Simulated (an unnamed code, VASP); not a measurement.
## CaF2 (Fluorite): VASP beside the unnamed code

Aim: how closely do two programs agree when they are given the same cell, functional and k mesh? The cell is taken from a series of runs on this material, whose earlier steps may have relaxed, scaled, displaced or heated it; both programs get it as it stands.

Method: plane waves, with VASP 6.6.1 beside it; HSE06, in the unnamed code.

## 1. The structure

Symmetry: Fm-3m, No. 225, cubic system. Conventional cell: a = 5.462 Å, b = 5.462 Å, c = 5.462 Å, α = 90.00°, β = 90.00°, γ = 90.00°. Nearest to Ca lie 8 F at 2.37 Å. Nearest to F lie 4 Ca at 2.37 Å. Farther neighbours and most contacts between anions are not listed.

## 2. The unnamed code: single point, HSE06

Unnamed-code runs on PAW files that the input asks for by source.

With cell and atoms fixed, the geometry can't cause a difference; cores, projectors, grids and the points listed under the comparison can.

Contents of input.yaml:

```yaml
crystal:
  lattice:
    - [0.0, 2.731, 2.731]
    - [2.731, 0.0, 2.731]
    - [2.731, 2.731, 0.0]
  atoms:
    - { symbol: Ca, position: [0.0, 0.0, 0.0] }
    - { symbol: F, position: [0.25, 0.25, 0.25] }
    - { symbol: F, position: [0.75, 0.75, 0.75] }
kpoints:
  mp_grid: { grid: [6, 6, 6] }
scf:
  occupations: { method: fermi_dirac, width: 0.02 }
  n_extra_bands: 8
hamiltonian:
  xc: hse06
  pseudopotentials: { kind: paw, source: dft }
output:
  forces: true
  core_levels:
    shells: { F: ["1s"], Ca: ["2p"] }
    counted_from: conduction_bottom
    add_spin: false
```

Started as:

```
dft run input.yaml --threads 4 --pin off --max-ram 8192MiB --backend cpu --events-out ev --progress --plain --runs-dir out
```

Numbers of over 12 decimals in the logs are rounded to 6 here.

The program printed:

```text
scf.n_extra_bands = 8 over 12 filled bands (N_el = 24.0): the run solves 20 bands
Engine: dft, aarch64-unknown-linux-gnu
Pseudopotentials: kind: paw
Pseudopotential: Ca, paw, valence charge 10, recommended cutoff 520 eV (normal), Ca.paw
Pseudopotential: F, paw, valence charge 7, recommended cutoff 1050 eV (normal), F.paw
Functional definition: HSE06
  parameter a = 0.25
  parameter omega = 0.11/bohr
  exchange = pbe_x - a*pbe_x_sr(omega) + a*exact_x_sr(omega)
  correlation = pbe_c
Crystal: 3 atoms, lattice volume = 40.738 Å³
Basis set: ecut = 1050 eV, 3143 PW (Γ), exchange–correlation on 90×90×90 points (8 copies of the dense FFT grid, shifted against one another)
Bands: 20, of which v1, the nominal top of the filled ones, is band 12 counted from 1 (11 counted from 0)
Symmetry: 48 space group operations
Space group: Fm-3m (ITA 225), of the structure as read, at distance tolerance 3.4e-5 Å
k-points: 16 of 216
Non-local potential: Ca, projectors of the file, l = 0: 2, l = 1: 2, l = 2: 2, l = 3: 1
Non-local potential: F, projectors of the file, l = 0: 2, l = 1: 2, l = 2: 1
PAW form: soft (Blöchl's): semilocal exchange-correlation on the pseudo side does not see the compensation charge
PAW frozen core: Ca, regenerated for the run's functional, and the local potential with it (the file was generated under x = pbe(κ = 0.804, μ = 0.219515), c = pbe(β = 0.066725))
PAW frozen core: F, regenerated for the run's functional, and the local potential with it (the file was generated under x = pbe(κ = 0.804, μ = 0.219515), c = pbe(β = 0.066725))
PAW one-centre angular grid: Ca, 194 points (default); XC on 64 Gauss nodes
PAW one-centre angular grid: F, 110 points (default); XC on 64 Gauss nodes
Initial density: superposition of atomic densities (chi_scale 0.1, normalization cell, long waves kept (reshape's long-wave potential 0.00 eV rms))
Initial wavefunctions: pseudopotential atomic-orbital guess
Functional: x = pbe(κ = 0.804, μ = 0.219515), c = pbe(β = 0.066725), warm-up for x = pbe(κ = 0.804, μ = 0.219515) + 0.25 (exact − pbe) at short range (hse, ω = 0.207870 Å⁻¹), c = pbe(β = 0.066725); HSE06 as pw.x's `hse` composes it (authors' and Libxc's form: `xc: wpbeh`)
SCF iter   1: F=—  HF=-3443.002754 eV  |F-HF|=—  |Δ(HF+E_count)|=         —  Δρ=1.68e-1  dr2=1.10e1  ethr=1.00e-1  ⟨swp⟩=5.6  Hψ=1189  notcnv=0
preconditioner: auto → none  [insulator: Δε(μ)=4.088 eV  Ē_g=18.490 eV  σ=0.020 eV  W_gap=1.00  n_scr=14 (ndim 8)  ℏωp=27.3 eV  f_vac=0.000  D(μ)=0.00/eV (n_scr^D=0)]
iter 2 solved again at ethr=5.32e-4 eV; its pass at ethr=4.59e-2 eV (dr2=1.28e-1 eV) is discarded
SCF iter   2: F=—  HF=-3439.794056 eV  |F-HF|=—  |Δ(HF+E_count)|=    3.21e0  Δρ=2.54e-2  dr2=1.29e-1  ethr=5.32e-4  ⟨swp⟩=3.0  Hψ=1501  notcnv=0  defer=1
SCF iter   3: F=—  HF=-3439.813220 eV  |F-HF|=—  |Δ(HF+E_count)|=   1.92e-2  Δρ=1.21e-2  dr2=2.30e-2  ethr=5.32e-4  ⟨swp⟩=3.3  Hψ=773  notcnv=0  defer=1
SCF iter   4: F=-3439.826425 eV  HF=-3439.826465 eV  |F-HF|=3.99e-5  |Δ(HF+E_count)|=   1.32e-2  Δρ=1.15e-3  dr2=2.94e-4  ethr=9.58e-5  ⟨swp⟩=3.1  Hψ=770  notcnv=0
SCF 1 stopped early in 4 iterations: F = -3439.826425 eV  dr2 = 2.94e-4
  greatest PAW one-centre occupation: 0.895 electrons in one spin orbital (limit 2), on the Ca atom at site 0 (counted from 0), in its partial waves of l = 0
Initial density: handed on by an earlier stage of this run
Initial wavefunctions: those handed on with the density
Functional: x = pbe(κ = 0.804, μ = 0.219515) + 0.25 (exact − pbe) at short range (hse, ω = 0.207870 Å⁻¹), c = pbe(β = 0.066725); HSE06 as pw.x's `hse` composes it (authors' and Libxc's form: `xc: wpbeh`)
Exchange kernel: α = 0.2500, screened, ω = 0.2079 Å⁻¹, Wigner–Seitz truncation, v(0) = 1046.4420 eV·Å³, q-mesh 6×6×6, nearest image of the exchange supercell L = 23.17 Å, pair-density grid 24×24×24, without the augmentation charges, whose exchange is taken in its separable form by FFT convolution over the k-point mesh (sized by the pseudopotential files, 36×36×36 at the most), smooth part of the exact exchange by density-matrix convolution
Frozen-core exchange: fock
SCF iter   1: F=—  HF=-3440.403532 eV  |F-HF|=—  |Δ(HF+E_count)|=         —  Δρ=1.14e-2  dr2=5.88e-2  ethr=1.23e-5  ⟨swp⟩=5.6  Hψ=1366  notcnv=0
preconditioner: auto → none  [insulator: Δε(μ)=9.514 eV  Ē_g=23.740 eV  σ=0.020 eV  W_gap=1.00  n_scr=14 (ndim 8)  ℏωp=27.3 eV  f_vac=0.116  D(μ)=0.00/eV (n_scr^D=0)]
SCF iter   2: F=—  HF=-3440.385046 eV  |F-HF|=—  |Δ(HF+E_count)|=   1.85e-2  Δρ=4.31e-3  dr2=5.57e-3  ethr=1.23e-5  ⟨swp⟩=4.0  Hψ=1015  notcnv=0
SCF iter   3: F=—  HF=-3440.389637 eV  |F-HF|=—  |Δ(HF+E_count)|=   4.59e-3  Δρ=1.18e-3  dr2=5.41e-4  ethr=1.23e-5  ⟨swp⟩=3.2  Hψ=787  notcnv=0
SCF iter   4: F=—  HF=-3440.389594 eV  |F-HF|=—  |Δ(HF+E_count)|=   4.28e-5  Δρ=9.53e-4  dr2=4.09e-4  ethr=1.82e-6  ⟨swp⟩=3.0  Hψ=671  notcnv=0
SCF iter   5: F=—  HF=-3440.389501 eV  |F-HF|=—  |Δ(HF+E_count)|=   9.30e-5  Δρ=3.79e-4  dr2=5.65e-5  ethr=1.27e-6  ⟨swp⟩=2.2  Hψ=519  notcnv=0
SCF iter   6: F=—  HF=-3440.389539 eV  |F-HF|=—  |Δ(HF+E_count)|=   3.77e-5  Δρ=3.26e-4  dr2=2.66e-5  ethr=2.08e-7  ⟨swp⟩=2.1  Hψ=519  notcnv=0  defer=1
SCF iter   7: F=—  HF=-3440.389533 eV  |F-HF|=—  |Δ(HF+E_count)|=   5.85e-6  Δρ=1.53e-4  dr2=8.91e-6  ethr=1.08e-7  ⟨swp⟩=2.0  Hψ=516  notcnv=0
SCF iter   8: F=-3440.389530 eV  HF=-3440.389530 eV  |F-HF|=1.45e-7  |Δ(HF+E_count)|=   2.87e-6  Δρ=2.61e-5  dr2=9.88e-7  ethr=3.43e-8  ⟨swp⟩=3.0  Hψ=582  notcnv=0
SCF 2 stopped early in 8 iterations: F = -3440.389530 eV  dr2 = 9.88e-7
  greatest PAW one-centre occupation: 0.900 electrons in one spin orbital (limit 2), on the Ca atom at site 0 (counted from 0), in its partial waves of l = 0
hybrid outer 1: dexx = +7.067e-3 eV, tail = 4.32e-6 eV
Exchange kernel: α = 0.2500, screened, ω = 0.2079 Å⁻¹, Wigner–Seitz truncation, v(0) = 1046.4420 eV·Å³, q-mesh 6×6×6, nearest image of the exchange supercell L = 23.17 Å, pair-density grid 24×24×24, without the augmentation charges, whose exchange is taken in its separable form by FFT convolution over the k-point mesh (sized by the pseudopotential files, 36×36×36 at the most), smooth part of the exact exchange by density-matrix convolution
Frozen-core exchange: fock
SCF iter   1: F=—  HF=-3440.389486 eV  |F-HF|=—  |Δ(HF+E_count)|=         —  Δρ=3.07e-5  dr2=8.32e-8  ethr=9.00e-8  ⟨swp⟩=5.1  Hψ=935  notcnv=0
preconditioner: auto → none  [insulator: Δε(μ)=9.362 eV  Ē_g=23.581 eV  σ=0.020 eV  W_gap=1.00  n_scr=14 (ndim 8)  ℏωp=27.3 eV  f_vac=0.126  D(μ)=0.00/eV (n_scr^D=0)]
SCF iter   2: F=-3440.389486 eV  HF=-3440.389486 eV  |F-HF|=1.28e-8  |Δ(HF+E_count)|=   2.34e-8  Δρ=1.39e-5  dr2=3.25e-8  ethr=3.07e-10  ⟨swp⟩=3.0  Hψ=701  notcnv=0
SCF 3 converged in 2 iterations: F = -3440.389486 eV  dr2 = 3.25e-8
  Residual-converged pass: ⟨swp⟩=3.0  Hψ=630  notcnv=0  max |occ|·‖R‖ = 6.4e-6 eV (tolerance 6.7e-6 eV)  dr2=3.23e-8  dr2_onsite=4.02e-9  max |Δocc| = 0.0e0
hybrid outer 2: dexx = +4.062e-8 eV, tail = 7.36e-8 eV, Δε = 7.93e-4 eV (about 1.08e-4 eV left of the loop's levels)
── core hole 1/2: 2p of Ca 0 ──
── 2p of Ca 0: 348.508 eV over the cell without the hole, in 19 iterations ──
── core hole 2/2: 1s of F 1 ──
── 1s of F 1: 686.450 eV over the cell without the hole, in 18 iterations ──
hybrid SCF converged: 2 outer / 10 inner (+4 warm-up), last move |dexx| = 4.06e-8 eV, tail = 7.36e-8 eV
Stability not checked: this state was not tested for a lower state beside it, because the functional holds exact exchange (a hybrid, or Hartree-Fock), whose exchange loop this test does not read (fock_operator; see scf.lower_state_search)
Free energy (F): -3440.389486 eV
Frozen-core exchange: fock
Harris-Foulkes:  -3440.389486 eV  (|F-HF|=1.28e-8)
Internal energy: -3440.389486 eV  (E = F + TS)
E sigma→0 (E₀):  -3440.389486 eV
Fermi energy:    6.402678 eV
--- Per-component energies (eV) ---
  E_band       = -239.592896
  E_kinetic    = 991.970685
  E_local      = -2455.196012  (includes V_loc(G=0)·N_el)
  E_nonlocal   = 577.097766
  E_hartree    = 641.242397
  E_xc         = -299.205257
  E_vxc        = -369.602487  (∫ρ·V_xc dr)
  E_exx        = -82.446172  (= α·E_x^exact, valence–valence)
  E_paw        = -1180.249072  (= ΣΔE_a)
  E_vpaw       = -101.457795  (= ΣTr[D̂ρ^β])
  E_aug_tail   = 0.000164  (compensation charges beyond the density's cutoff)
  E_ewald      = -1633.390363
  E_core_change = -0.213623  (= ΣΔE_core)
  E_smearing   = -0.000000  (= −TS)
  E_closure    = 0.000002  (closes the sum)
  Σ components = -3440.389486   (vs F -3440.389486, Δ=4.55e-13)
--- Forces (eV/Å), atoms counted from 1 ---
  atom   1  Ca    -0.00000000     0.00000000    -0.00000000
  atom   2  F     -0.00000000     0.00000000    -0.00000000
  atom   3  F     -0.00000000     0.00000000     0.00000000
  max |Σ_I F_I| component: 1.16e-17 eV/Å
--- Band table (eV; the first three rows and the last of 16) ---
  k-point 0: bands = [... 8 lower, -0.4797, 1.4416, 1.4416, 1.4416, 11.0713, 13.5177, 13.5177, 15.7820, ... 2 higher]
  k-point 1: bands = [... 8 lower, -0.2564, 1.1448, 1.3156, 1.3156, 11.7557, 13.5715, 13.5715, 15.5169, ... 2 higher]
  k-point 2: bands = [... 8 lower, 0.1750, 0.6374, 1.0255, 1.0255, 13.0911, 13.6836, 13.6836, 15.1664, ... 2 higher]
  k-point 15: bands = [... 8 lower, 0.2866, 0.9719, 1.4067, 1.6445, 12.4161, 14.0826, 14.2895, 14.6944, ... 2 higher]
  guard bands above this table: 2 of the run's 20 bands. The solve was not asked for them (output.publish_guard_bands: true or output.eigenvalues: true publishes all)
--- Core levels from the conduction bottom, as differences alone (as output.core_levels.counted_from types it; a hole's nearest image at 3.9 Å) ---
  the holes have no spin, as output.core_levels.add_spin types it
  atom         alike  shell      binding/eV   shift/eV difference/eV images/eV   SCF
  Ca 0             1     2p               –     +0.000       348.508         –    19
  F 1              2     1s               –     +0.000       686.450         –    18
  the dataset of Ca with a 2p hole: scattering error 0.004 eV; free atom: scalar-relativistic, large and small components
  the two lines of Ca's 2p: 2p1/2 +2.382 eV and 2p3/2 -1.191 eV off its levels, 1 : 2 in strength
  the dataset of F with a 1s hole: scattering error 0.000 eV (0.000 eV in the local channel); free atom: scalar-relativistic, large components
  Ca 0 2p: filled_band_counts_differ_across_k_points
  F 1 1s: filled_band_counts_differ_across_k_points
```

It took 59 s on 4 threads of Arm Neoverse V2, shared host; peak memory 5.5 GiB.

## 3. VASP: single point, HSE06

The same cell, functional, mesh and smearing now go to VASP, with its own data sets.

Lines of VASP's logs that name or quote its potential files are left out.

The run reads the wave functions of an earlier VASP run, which isn't shown here.

Contents of INCAR:

```
SYSTEM = CaF2
PREC = Accurate
ENCUT = 520
EDIFF = 1E-06
NELM = 100
ISMEAR = -1
SIGMA = 0.02
LREAL = .FALSE.
ALGO = Normal
LHFCALC = .TRUE.
AEXX = 0.25
GGA = PE
HFSCREEN = 0.208
LASPH = .TRUE.
NBANDS = 18
PRECFOCK = Fast
LORBIT = 11
LWAVE = .FALSE.
LCHARG = .FALSE.
KPAR = 8
ISIF = 2
```

Contents of POSCAR:

```
CaF2
1.0
    0.0000000000      2.7310000000      2.7310000000
    2.7310000000      0.0000000000      2.7310000000
    2.7310000000      2.7310000000      0.0000000000
Ca F
1 2
Direct
    0.0000000000      0.0000000000      0.0000000000
    0.2500000000      0.2500000000      0.2500000000
    0.7500000000      0.7500000000      0.7500000000
```

Contents of KPOINTS:

```
Automatic mesh
0
Gamma
6 6 6
0 0 0
```

Potentials, in the order of the species: Ca_sv and F (PBE family, release 64).

Started as:

```
mpirun -np 8 vasp_std
```

The program printed:

```text
[banner, memory and clock lines left out]
running    8 mpi-ranks, on    1 nodes
 distrk:  each k-point on    1 cores,    8 groups
 distr:  one band on    1 cores,    1 groups

 POSCAR found type information on POSCAR CaF
 POSCAR found :  2 types and       3 ions
|                                                                             |
|           W    W    AA    RRRRR   N    N  II  N    N   GGGG   !!!           |
|           W    W   A  A   R    R  NN   N  II  NN   N  G    G  !!!           |
|           W    W  A    A  R    R  N N  N  II  N N  N  G       !!!           |
|           W WW W  AAAAAA  RRRRR   N  N N  II  N  N N  G  GGG   !            |
|           WW  WW  A    A  R   R   N   NN  II  N   NN  G    G                |
|           W    W  A    A  R    R  N    N  II  N    N   GGGG   !!!           |
|                                                                             |
|     For optimal performance we recommend to set                             |
|       NCORE = 2 up to number-of-cores-per-socket                            |
|     NCORE specifies how many cores store one orbital (NPAR=cpu/NCORE).      |
|     This setting can greatly improve the performance of VASP for DFT.       |
|     The default, NCORE=1 might be grossly inefficient on modern             |
|     multi-core architectures or massively parallel machines. Do your        |
|     Unfortunately you need to use the default for GW and RPA                |
|     calculations (for HF NCORE is supported but not extensively tested      |
|     yet).                                                                   |
|                                                                             |

 LDA part: xc-table for (Slater+PW92), standard interpolation
 found WAVECAR, reading the header
 POSCAR, INCAR and KPOINTS ok, starting setup
 FFT: planning ... GRIDC
 FFT: planning ... GRID_SOFT
 FFT: planning ... GRID
 reading WAVECAR
 the WAVECAR file was read successfully
 initial charge from wavefunction
 entering main loop
       N       E                     dE             d eps       ncg     rms          rms(c)
DAV:   1    -0.206073433966E+02   -0.20607E+02   -0.48561E-01   680   0.763E+00    0.663E-01
DAV:   2    -0.205999223369E+02    0.74211E-02   -0.44136E-02   644   0.227E+00    0.321E-01
DAV:   3    -0.205982520057E+02    0.16703E-02   -0.99060E-03   682   0.844E-01    0.241E-01
DAV:   4    -0.205978550107E+02    0.39699E-03   -0.74914E-04   804   0.240E-01    0.146E-01
DAV:   5    -0.205976329621E+02    0.22205E-03   -0.21510E-04   708   0.141E-01    0.723E-02
DAV:   6    -0.205975729754E+02    0.59987E-04   -0.36883E-05   714   0.652E-02    0.395E-02
DAV:   7    -0.205975519628E+02    0.21013E-04   -0.80961E-06   782   0.326E-02    0.238E-02
DAV:   8    -0.205975458920E+02    0.60709E-05   -0.38160E-06   692   0.200E-02    0.146E-02
DAV:   9    -0.205975443863E+02    0.15057E-05   -0.10942E-06   550   0.122E-02    0.875E-03
DAV:  10    -0.205975441360E+02    0.25027E-06   -0.52275E-07   482   0.789E-03
   1 F= -.20597544E+02 E0= -.20597544E+02  d E =-.441479E-11
```

Parts of OUTCAR (step 3):

```text
ion  position               nearest neighbor table
   1  0.000  0.000  0.000-   3 2.37   3 2.37   3 2.37   2 2.37   3 2.37   2 2.37   2 2.37   2 2.37

  LATTYP: Found a face centered cubic cell.
 ALAT       =     5.4620000000

 Subroutine GETGRP returns: Found 48 space group operations
 (whereof 48 operations were pure point group operations)

The static configuration has the point symmetry O_h .

 Found     16 irreducible k-points:

   k-points           NKPTS =     16   k-points in BZ     NKDIM =    216   number of bands    NBANDS=     18

   dimension x,y,z NGX =    30 NGY =   30 NGZ =   30
   dimension x,y,z NGXF=    60 NGYF=   60 NGZF=   60

   ENCUT  =  520.0 eV  38.22 Ry    6.18 a.u.   7.18  7.18  7.18*2*pi/ulx,y,z

   NELECT =      24.0000    total number of electrons

 k-points in reciprocal lattice and weights: Automatic mesh
   0.00000000  0.00000000  0.00000000       0.005
   0.16666667  0.00000000  0.00000000       0.037
   0.33333333  0.00000000  0.00000000       0.037
   0.50000000  0.00000000  0.00000000       0.019
   0.16666667  0.16666667  0.00000000       0.028
   0.33333333  0.16666667  0.00000000       0.111
   0.50000000  0.16666667  0.00000000       0.111
  -0.33333333  0.16666667  0.00000000       0.111
  -0.16666667  0.16666667  0.00000000       0.056
[...]
-0.33333333  0.33333333  0.16666667       0.111
  -0.33333333  0.50000000  0.16666667       0.056

  exchange ACFDT corr.  =         0.00000000  see jH, gK, PRB 81, 115126

 average (electrostatic) potential at core
       1 -40.9177       2 -69.5577       3 -69.5577

 E-fermi :  -2.1325

 k-point     1 :       0.0000    0.0000    0.0000
  band No.  band energies     occupation
    ...
      8      -4.7692      2.00000
      9      -4.7691      2.00000
     10      -2.8399      2.00000
     11      -2.8399      2.00000
     12      -2.8399      2.00000
     13       6.7671      0.00000
     14       9.2373      0.00000
     15       9.2373      0.00000
     16      11.5126      0.00000
     17      11.5126      0.00000
    ...

 k-point     2 :       0.1667    0.0000    0.0000
  band No.  band energies     occupation
    ...
      8      -4.6416      2.00000
      9      -4.5438      2.00000
     10      -3.1391      2.00000
     11      -2.9663      2.00000
     12      -2.9663      2.00000
     13       7.4532      0.00000
     14       9.2911      0.00000
     15       9.2911      0.00000
     16      11.2463      0.00000
     17      11.4382      0.00000
    ...

 k-point     3 :       0.3333    0.0000    0.0000
  band No.  band energies     occupation
    ...
      8      -4.3400      2.00000
      9      -4.1086      2.00000
     10      -3.6500      2.00000
     11      -3.2565      2.00000
     12      -3.2565      2.00000
     13       8.7944      0.00000
     14       9.4033      0.00000
     15       9.4033      0.00000
     16      10.8902      0.00000
     17      11.2900      0.00000
    ...

  Total        0.1759940      0.1759940      0.1759940      0.0000000      0.0000000     -0.0000000
  in kB        6.9217085      6.9217085      6.9217085      0.0000000      0.0000000     -0.0000000
  external PRESSURE =       6.9217085 kB  Pullay stress =       0.0000000 kB

  energy-cutoff  :      520.00
  volume of cell :       40.74
      direct lattice vectors                 reciprocal lattice vectors
     0.000000000  2.731000000  2.731000000    -0.183083120  0.183083120  0.183083120
     2.731000000  0.000000000  2.731000000     0.183083120 -0.183083120  0.183083120
     2.731000000  2.731000000  0.000000000     0.183083120  0.183083120 -0.183083120

 POSITION                                       TOTAL-FORCE (eV/Angst)
 -----------------------------------------------------------------------------------
      0.00000      0.00000      0.00000        -0.000000     -0.000000     -0.000000
      1.36550      1.36550      1.36550        -0.000000     -0.000000     -0.000000
      4.09650      4.09650      4.09650         0.000000      0.000000      0.000000
 -----------------------------------------------------------------------------------
    total drift:                               -0.000000     -0.000000     -0.000000

  FREE ENERGIE OF THE ION-ELECTRON SYSTEM (eV)
  ---------------------------------------------------
  free  energy   TOTEN  =       -20.5975441360 eV

  energy  without entropy=      -20.5975441360  energy(sigma->0) =      -20.59754414

 total charge
# of ion       s       p       d       tot
------------------------------------------
    1        2.017   5.873   0.180   8.070
    2        1.741   4.428   0.000   6.169
    3        1.741   4.428   0.000   6.169
--------------------------------------------------
tot          5.500  14.729   0.180  20.409

[... 3 further parts left out ...]
```

The run ends at a pressure of 0.69 GPa.

## 4. Side by side

Known differences besides the potentials themselves: exact exchange at q = 0 is treated differently, which shows on coarse meshes; VASP keeps PBE cores, the unnamed code makes them for the functional; the cutoff is 1050 eV in the unnamed code and 520 eV in VASP; VASP takes a coarser grid for exact exchange (PRECFOCK = Fast). Total energies have different zeros and are not compared.

Compared:

```csv
quantity,unnamed code,VASP,difference
gap on the k mesh (eV),9.362,9.339,+0.024
```

A gap on the mesh is an upper bound, since the band edges may lie between its points.

## 5. Outcome

| Quantity | Value |
| --- | --- |
| difference in gap on the k mesh (single point, HSE06) | 0.024 eV |

The difference in gap on the k mesh is 0.024 eV (single point, HSE06), within the 0.08 eV picked in this series as the mark of a large difference. How closely two codes agree says nothing of how well the functional describes the real material.

[Lines on the potential files, build, host, timing and source positions are cut from VASP's logs without a mark.]

[Logs are printed without paths, hosts, clocks, repeated set-up lines and the standing remarks that a program may print on its own settings, such as how far it seeks lower states.]

[Hosts, paths, dates, database ids (printed as entryN), source tags and the programs' standing remarks are cut or masked in the printed files.]

[VASP runs that did not converge can be left out without a line of their own.]
